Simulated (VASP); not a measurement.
# YTe (Fm-3m) in VASP: further runs

Runs on YTe. Level: r2SCAN. Tasks: single point, relaxation of cell and atoms.

Everything below comes from runs of VASP 6.6.1. Logs are shortened: lines on timing, memory, paths and dates and some standing lists are left out, and cuts for length are marked.

## (1) The cell of the first run

The structure is cubic, space group Fm-3m (No. 225). The conventional cell has a = 6.165 Å, b = 6.165 Å, c = 6.165 Å, α = 90.00°, β = 90.00°, γ = 90.00°. Y (site symmetry m-3m) has 6 Te at 3.08 Å within 4.1 Å. Within 4.1 Å of Te (site symmetry m-3m) lie 6 Y at 3.08 Å.

## (2) Single point, r2SCAN

POSCAR

```
YTe
1.0
    0.0000000000      3.0824504732      3.0824504732
    3.0824504732      0.0000000000      3.0824504732
    3.0824504732      3.0824504732      0.0000000000
Y Te
1 1
Direct
    0.0000000000      0.0000000000      0.0000000000
    0.5000000000      0.5000000000      0.5000000000
```

INCAR.step1

```
SYSTEM = YTe
PREC     = Accurate       ! precision mode
ENCUT    = 520            ! plane-wave cutoff, eV
ISMEAR   = 0              ! smearing method
SIGMA    = 0.1            ! smearing width, eV
LREAL    = .False.        ! projectors in reciprocal space
LASPH    = .True.         ! aspherical terms in the spheres
NELM     = 60             ! most SCF steps
NBANDS   = 16             ! bands
GGA      = PE             ! functional
ALGO     = Normal         ! electronic algorithm
EDIFF    = 1E-4           ! SCF threshold, eV
LWAVE    = .True.         ! write WAVECAR
LCHARG   = .False.        ! write CHGCAR
```

INCAR.step2

```
SYSTEM = YTe
PREC     = Accurate       ! precision mode
ENCUT    = 520            ! plane-wave cutoff, eV
EDIFF    = 1E-7           ! SCF threshold, eV
ISMEAR   = 0              ! smearing method
SIGMA    = 0.1            ! smearing width, eV
LREAL    = .False.        ! projectors in reciprocal space
LASPH    = .True.         ! aspherical terms in the spheres
NELM     = 60             ! most SCF steps
ALGO     = Normal         ! electronic algorithm
ISIF     = 2              ! what is computed and relaxed
LWAVE    = .False.        ! write WAVECAR
LCHARG   = .False.        ! write CHGCAR
METAGGA  = R2SCAN         ! meta-GGA
LMIXTAU  = .True.       
NBANDS   = 16             ! bands
ISTART   = 1
```

KPOINTS

```
regular mesh
0
Gamma
  10 10 10
  0 0 0
```

Potentials or basis: VASP PAW PBE potentials, release 64 (Y_sv, Te).

Run with:

```sh
$ cat potpaw_PBE.64/Y_sv/POTCAR potpaw_PBE.64/Te/POTCAR > POTCAR
$ cp INCAR.step1 INCAR
$ mpirun -np 1 vasp_std > vasp.out
$ cp INCAR.step2 INCAR
$ mpirun -np 1 vasp_std > vasp.out
```

OUTCAR:

```text
SYSTEM = YTe
   PREC = Accurate
   ENCUT = 520
   EDIFF = 1E-7
   ISMEAR = 0
   LREAL = .False.
   LASPH = .True.
   NELM = 60
   ISIF = 2
   METAGGA = R2SCAN
   ISTART = 1

 ion  position               nearest neighbor table
   1  0.000  0.000  0.000-   2 3.08   2 3.08   2 3.08   2 3.08   2 3.08   2 3.08
   2  0.500  0.500  0.500-   1 3.08   1 3.08   1 3.08   1 3.08   1 3.08   1 3.08

  LATTYP: Found a face centered cubic cell.
 ALAT       =     6.1649009464

  Lattice vectors:

 A1 = (   0.0000000000,   3.0824504732,   3.0824504732)
 A2 = (   3.0824504732,   0.0000000000,   3.0824504732)
 A3 = (   3.0824504732,   3.0824504732,   0.0000000000)

Analysis of symmetry for initial positions (statically):
=====================================================================
 Subroutine PRICEL returns:
 Original cell was already a primitive cell.

 Routine SETGRP: Setting up the symmetry group for a
 face centered cubic supercell.

 Subroutine GETGRP returns: Found 48 space group operations
 (whereof 48 operations were pure point group operations)
 out of a pool of 48 trial point group operations.

The static configuration has the point symmetry O_h .

Analysis of symmetry for dynamics (positions and initial velocities):
=====================================================================
 Subroutine PRICEL returns:
 Original cell was already a primitive cell.

 Routine SETGRP: Setting up the symmetry group for a
 face centered cubic supercell.

 Subroutine GETGRP returns: Found 48 space group operations
 (whereof 48 operations were pure point group operations)
 out of a pool of 48 trial point group operations.

The dynamic configuration has the point symmetry O_h .

 Subroutine INISYM returns: Found 48 space group operations
 (whereof 48 operations are pure point group operations),
 and found     1 'primitive' translations

----------------------------------------------------------------------------------------

                                     Primitive cell

  volume of cell :      58.5758

  direct lattice vectors                    reciprocal lattice vectors
     0.000000000  3.082450473  3.082450473    -0.162208608  0.162208608  0.162208608
     3.082450473  0.000000000  3.082450473     0.162208608 -0.162208608  0.162208608
     3.082450473  3.082450473  0.000000000     0.162208608  0.162208608 -0.162208608

  length of vectors
     4.359243265  4.359243265  4.359243265     0.280953550  0.280953550  0.280953550

  position of ions in fractional coordinates (direct lattice)
     0.000000000  0.000000000  0.000000000
     0.500000000  0.500000000  0.500000000

  ion indices of the primitive-cell ions
   primitive index   ion index
                 1           1
                 2           2

----------------------------------------------------------------------------------------

 KPOINTS: regular mesh

Automatic generation of k-mesh.
 Grid dimensions read from file:
 generate k-points for:   10   10   10

 Generating k-lattice:

  Cartesian coordinates                     Fractional coordinates (reciprocal lattice)
    -0.016220861  0.016220861  0.016220861     0.100000000  0.000000000  0.000000000
     0.016220861 -0.016220861  0.016220861     0.000000000  0.100000000  0.000000000
     0.016220861  0.016220861 -0.016220861     0.000000000  0.000000000  0.100000000

  Length of vectors
     0.028095355  0.028095355  0.028095355

  Shift w.r.t. Gamma in fractional coordinates (k-lattice)
     0.000000000  0.000000000  0.000000000

 Subroutine IBZKPT returns following result:
 ===========================================

 Found     47 irreducible k-points:

 Following reciprocal coordinates:
            Coordinates               Weight
  0.000000  0.000000  0.000000      1.000000
  0.100000  0.000000  0.000000      8.000000
  0.200000  0.000000  0.000000      8.000000
  0.300000  0.000000  0.000000      8.000000
  0.400000  0.000000  0.000000      8.000000
  0.500000  0.000000  0.000000      4.000000
[... 16 lines left out ...]
  0.300000  0.300000  0.000000      6.000000
  0.400000  0.300000  0.000000     24.000000
 [... further k-points ...]
   k-points           NKPTS =     47   k-points in BZ     NKDIM =     47   number of bands    NBANDS=     16
   number of dos      NEDOS =    301   number of ions     NIONS =      2
   total plane-waves  NPLWV =  32768
   dimension x,y,z NGX =    32 NGY =   32 NGZ =   32
   dimension x,y,z NGXF=    64 NGYF=   64 NGZF=   64
   ions per type =               1   1
   NGX,Y,Z   is equivalent  to a cutoff of  12.20, 12.20, 12.20 a.u.
   NGXF,Y,Z  is equivalent  to a cutoff of  24.41, 24.41, 24.41 a.u.
 SYSTEM =  YTe
   PREC   = accura    normal or accurate (medium, high low for compatibility)
   ISTART =      1    job   : 0-new  1-cont  2-samecut
   ICHARG =      0    charge: 1-file 2-atom 10-const
   ISPIN  =      1    spin polarized calculation?
   LNONCOLLINEAR =      F non collinear calculations
   LSORBIT =      F    spin-orbit coupling
   LASPH  =      T    aspherical Exc in radial PAW
   ENCUT  =  520.0 eV  38.22 Ry    6.18 a.u.   8.11  8.11  8.11*2*pi/ulx,y,z
   NELM   =     60;   NELMIN=  2; NELMDL=  0     # of ELM steps
   EDIFF  = 0.1E-06   stopping-criterion for ELM
   LREAL  =      F    real-space projection
   EDIFFG = 0.1E-05   stopping-criterion for IOM
   NSW    =      0    number of steps for IOM
   IBRION =     -1    ionic relax: 0-MD 1-quasi-New 2-CG
   NFREE  =      0    steps in history (QN), initial steepest desc. (CG)
   ISIF   =      2    stress and relaxation
   ISYM   =      2    0-nonsym 1-usesym 2-fastsym
   POTIM  = 0.5000    time-step for ionic-motion
   TEBEG  =    0.0;   TEEND  =   0.0 temperature during run
   PSTRESS=    0.0 pullay stress
   NELECT =      17.0000    total number of electrons
   NUPDOWN=      -1.0000    fix difference up-down
   EMIN   =  10.00;   EMAX   =-10.00  energy-range for DOS
   EFERMI =   0.00;   METHOD = LEGACY
   ISMEAR =     0;   SIGMA  =   0.10  broadening in eV -4-tet -1-fermi 0-gaus
   EFERMI_NEDOS =   21; number of points for ismear=-14 and -15
   IALGO  =     38    algorithm
   IMIX   =      4    mixing-type and parameters
     AMIX     =   0.40;   BMIX     =  1.00
     AMIX_MAG =   1.60;   BMIX_MAG =  1.00
  volume/ion in A,a.u.               =      29.29       197.64
  Fermi-wavevector in a.u.,A,eV,Ry     =   1.083890  2.048254 15.984350  1.174817
  Thomas-Fermi vector in A             =   2.219966
   LORBIT       =      0    0 simple, 1 ext, 2 COOP (PROOUT), +10 PAW based schemes
   METAGGA = R2SCAN    functional components
   LHFCALC =     F    Hartree Fock is set to
   AEXX    =    0.0000 exact exchange contribution
   IVDW    =     0    specifies the selected vdW correction
   LEPSILON=     F    determine dielectric tensor
   LRPA    =     F    only Hartree local field effects (RPA)
 non-spin polarized calculation
 Gauss-broadening in eV      SIGMA  =   0.10
  energy-cutoff  :      520.00
  volume of cell :       58.58
 maximum number of plane-waves:      1596
   NGX = 17   NGY = 17   NGZ = 17

 number of electron      17.0000000 magnetization

 Free energy of the ion-electron system (eV)
  ---------------------------------------------------
  ext. energy  EPLUGINS =         0.00000000
  ---------------------------------------------------
  free energy    TOTEN  =       -48.75676699 eV

  energy without entropy =      -48.75202384  energy(sigma->0) =      -48.75439541

 E-fermi :   7.0128     XC(G=0): -10.2248

 val. band max:        6.9428655430   @ k =  -0.4000   0.3000   0.0000
 cond. band min:       7.0592524846   @ k =  -0.3000   0.5000   0.2000
 fundamental gap:      0.1163869416
 Fermi energy:         7.0127589100

 k-point     1 :       0.0000    0.0000    0.0000
  band No.  band energies     occupation
      1     -38.6839      2.00000
      2     -18.0125      2.00000
      3     -18.0125      2.00000
      4     -18.0125      2.00000
      5      -6.9231      2.00000
      6       4.2930      2.00000
[... 8 lines left out ...]
     15      12.5635      0.00000
     16      17.0636      0.00000

 k-point     2 :       0.1000    0.0000    0.0000
  band No.  band energies     occupation
      1     -38.6834      2.00000
      2     -18.0247      2.00000
      3     -18.0130      2.00000
      4     -18.0129      2.00000
      5      -6.8357      2.00000
      6       3.6442      2.00000
[... 8 lines left out ...]
     15      12.8806      0.00000
     16      15.8397      0.00000

 k-point     3 :       0.2000    0.0000    0.0000
  band No.  band energies     occupation
      1     -38.6819      2.00000
      2     -18.0564      2.00000
      3     -18.0142      2.00000
      4     -18.0142      2.00000
      5      -6.5944      2.00000
      6       2.4612      2.00000
[... 8 lines left out ...]
     15      13.3093      0.00000
     16      15.0122      0.00000

 k-point     4 :       0.3000    0.0000    0.0000
  band No.  band energies     occupation
      1     -38.6801      2.00000
      2     -18.0950      2.00000
      3     -18.0157      2.00000
      4     -18.0157      2.00000
      5      -6.2637      2.00000
      6       1.3562      2.00000
[... 8 lines left out ...]
     15      13.5799      0.00000
     16      13.6666      0.00000
[... 324 lines left out ...]
 k-point    22 :      -0.2000    0.2000    0.0000
  band No.  band energies     occupation
      1     -38.6794      2.00000
      2     -18.0863      2.00000
      3     -18.0402      2.00000
      4     -18.0131      2.00000
      5      -6.2109      2.00000
      6       1.3623      2.00000
[... 8 lines left out ...]
     15      13.3358      0.00000
     16      13.7115      0.00000

 k-point    23 :       0.3000    0.3000    0.0000
  band No.  band energies     occupation
      1     -38.6787      2.00000
      2     -18.0769      2.00000
      3     -18.0370      2.00000
      4     -18.0370      2.00000
      5      -6.2683      2.00000
      6       1.3872      2.00000
[... 8 lines left out ...]
     15      14.4314      0.00000
     16      14.4530      0.00000

 k-point    24 :       0.4000    0.3000    0.0000
  band No.  band energies     occupation
      1     -38.6775      2.00000
      2     -18.0914      2.00000
      3     -18.0435      2.00000
      4     -18.0405      2.00000
      5      -6.1422      2.00000
      6       1.2654      2.00000
[... 8 lines left out ...]
     15      13.7950      0.00000
     16      14.5677      0.00000

 [... further k-points ...]
[... 5 lines left out ...]
  --------------------------------------------------------------------------------------
  -------------------------------------------------------------------------------------
  Total        0.0010065      0.0010065      0.0010065      0.0000000     -0.0000000     -0.0000000
  in kB        0.0275299      0.0275299      0.0275299      0.0000000     -0.0000000     -0.0000000
  external PRESSURE =       0.0275299 kB  Pullay stress =       0.0000000 kB

 VOLUME and BASIS-vectors are now :
 -----------------------------------------------------------------------------
  energy-cutoff  :      520.00
  volume of cell :       58.58
      direct lattice vectors                 reciprocal lattice vectors
     0.000000000  3.082450473  3.082450473    -0.162208608  0.162208608  0.162208608
     3.082450473  0.000000000  3.082450473     0.162208608 -0.162208608  0.162208608
     3.082450473  3.082450473  0.000000000     0.162208608  0.162208608 -0.162208608

 POSITION                                       TOTAL-FORCE (eV/Angst)
 -----------------------------------------------------------------------------------
      0.00000      0.00000      0.00000         0.000000      0.000000     -0.000000
      3.08245      3.08245      3.08245        -0.000000     -0.000000      0.000000
 -----------------------------------------------------------------------------------
    total drift:                                0.000000     -0.000000     -0.000000

  FREE ENERGIE OF THE ION-ELECTRON SYSTEM (eV)
  ---------------------------------------------------
  free  energy   TOTEN  =       -48.7567669865 eV

  energy  without entropy=      -48.7520238416  energy(sigma->0) =      -48.75439541
```

Run time: 2 min. Hardware: 1 thread of AMD EPYC 9R45 (Zen 5), shared host; peak memory 0.2 GiB.

Results:

| Quantity | Value |
| --- | --- |
| Free energy | -48.7568 eV |
| Pressure | 0.0 GPa |
| Band gap on the k mesh | zero (an odd number of electrons rules out a gap without spin polarisation) |

Levels at points of the mesh, in eV from the Fermi level:
```tsv
k point	band 7	band 8	band 9	band 10	band 11	band 12
(0.00, 0.00, 0.00)	-2.72	-2.72	-0.31	-0.31	-0.31	0.27
(0.50, 0.00, 0.00)	-4.58	-4.58	1.60	1.75	1.75	1.92
(0.50, 0.50, 0.00)	-3.86	-3.86	-1.93	1.18	1.53	2.50
```

Caveat: the PAW data sets were made with another functional, which shifts forces and pressure a little; spin-orbit coupling is left out, which moves the levels of the heavy elements; an odd number of electrons without spin polarisation forces a metal; a magnetic or distorted state may lie lower.

## (3) Relaxation of cell and atoms, r2SCAN

This run uses another cell than the first one, of 28.57 Å³/atom.

POSCAR

```
YTe
1.0
    0.0000000000      3.0570000000      3.0570000000
    3.0570000000      0.0000000000      3.0570000000
    3.0570000000      3.0570000000      0.0000000000
Y Te
1 1
Direct
    0.0000000000      0.0000000000      0.0000000000
    0.5000000000      0.5000000000      0.5000000000
```

INCAR.step1

```
  PREC = Accurate
  ENCUT = 600
  ISMEAR = 0
  SIGMA = 0.1
  LREAL = F
  LASPH = T
  NELM = 60
  GGA = PE
  ALGO = Normal
  EDIFF = 1E-4
  LWAVE = T
  LCHARG = F
```

INCAR.step2

```
  PREC = Accurate
  ENCUT = 600
  EDIFF = 1E-6
  ISMEAR = 0
  SIGMA = 0.1
  LREAL = F
  LASPH = T
  NELM = 60
  ALGO = Normal
  ISIF = 3
  LWAVE = F
  LCHARG = F
  METAGGA = R2SCAN
  LMIXTAU = T
  IBRION = 2
  NSW = 80
  EDIFFG = -0.005
  ISTART = 1
```

KPOINTS

```
Automatic mesh
0
Gamma
  10 10 10
```

Potentials or basis: VASP PAW PBE potentials, release 64 (Y_sv, Te).

Run with:

```sh
$ cat potpaw_PBE.64/Y_sv/POTCAR potpaw_PBE.64/Te/POTCAR > POTCAR
$ cp INCAR.step1 INCAR
$ mpirun -np 1 vasp_std > vasp.out
$ cp INCAR.step2 INCAR
$ mpirun -np 1 vasp_std > vasp.out
```

Wall time 5.1 min (1 thread of AMD EPYC 9R45 (Zen 5), shared host); peak memory 0.24 GiB.

Results (log left out):

```yaml
Free_energy: -48.7580 eV
Relaxed_volume: 29.29 Å³/atom
Relaxed_cell: a = 4.359 Å, b = 4.359 Å, c = 4.359 Å, α = 60.00°, β = 60.00°, γ = 60.00°
Space_group_after_relaxing_to_0.1_Å: Fm-3m (No. 225)
Energy_gained_by_relaxing: 3.8 meV/atom
Ionic_steps: 3
Pressure_after_relaxing: 0.0 GPa
Band_gap_on_the_k_mesh: zero (an odd number of electrons rules out a gap without spin polarisation)
```

The path:
```csv
step,energy change (eV),largest force (eV/Å),pressure (GPa),volume (Å³)
1,0.0000,0.0000,1.75,57.14
2,-0.0030,0.0000,-1.24,59.75
3,-0.0077,0.0000,-0.01,58.58
```

Final structure:
```
CELL_PARAMETERS angstrom
0.00000 3.08257 3.08257
3.08257 0.00000 3.08257
3.08257 3.08257 0.00000
ATOMIC_POSITIONS crystal
Y 0.00000 0.00000 0.00000
Te 0.50000 0.50000 0.50000
```

Levels at points of the mesh, in eV from the Fermi level:
```tsv
k point	band 6	band 7	band 8	band 9	band 10	band 11	band 12
(0.00, 0.00, 0.00)	-2.72	-2.72	-2.72	-0.31	-0.31	-0.31	0.27
(0.50, 0.00, 0.00)	-6.73	-4.58	-4.58	1.60	1.75	1.75	1.92
(0.50, 0.50, 0.00)	-5.64	-3.86	-3.86	-1.93	1.18	1.53	2.50
```

Caveat: the PAW data sets were made with another functional, which shifts forces and pressure a little; spin-orbit coupling is left out, which moves the levels of the heavy elements; an odd number of electrons without spin polarisation forces a metal; a magnetic or distorted state may lie lower. Zero-point motion and thermal expansion aren't in these numbers.

The gap in the log of VASP goes by the Fermi energy; the results here count the filled bands.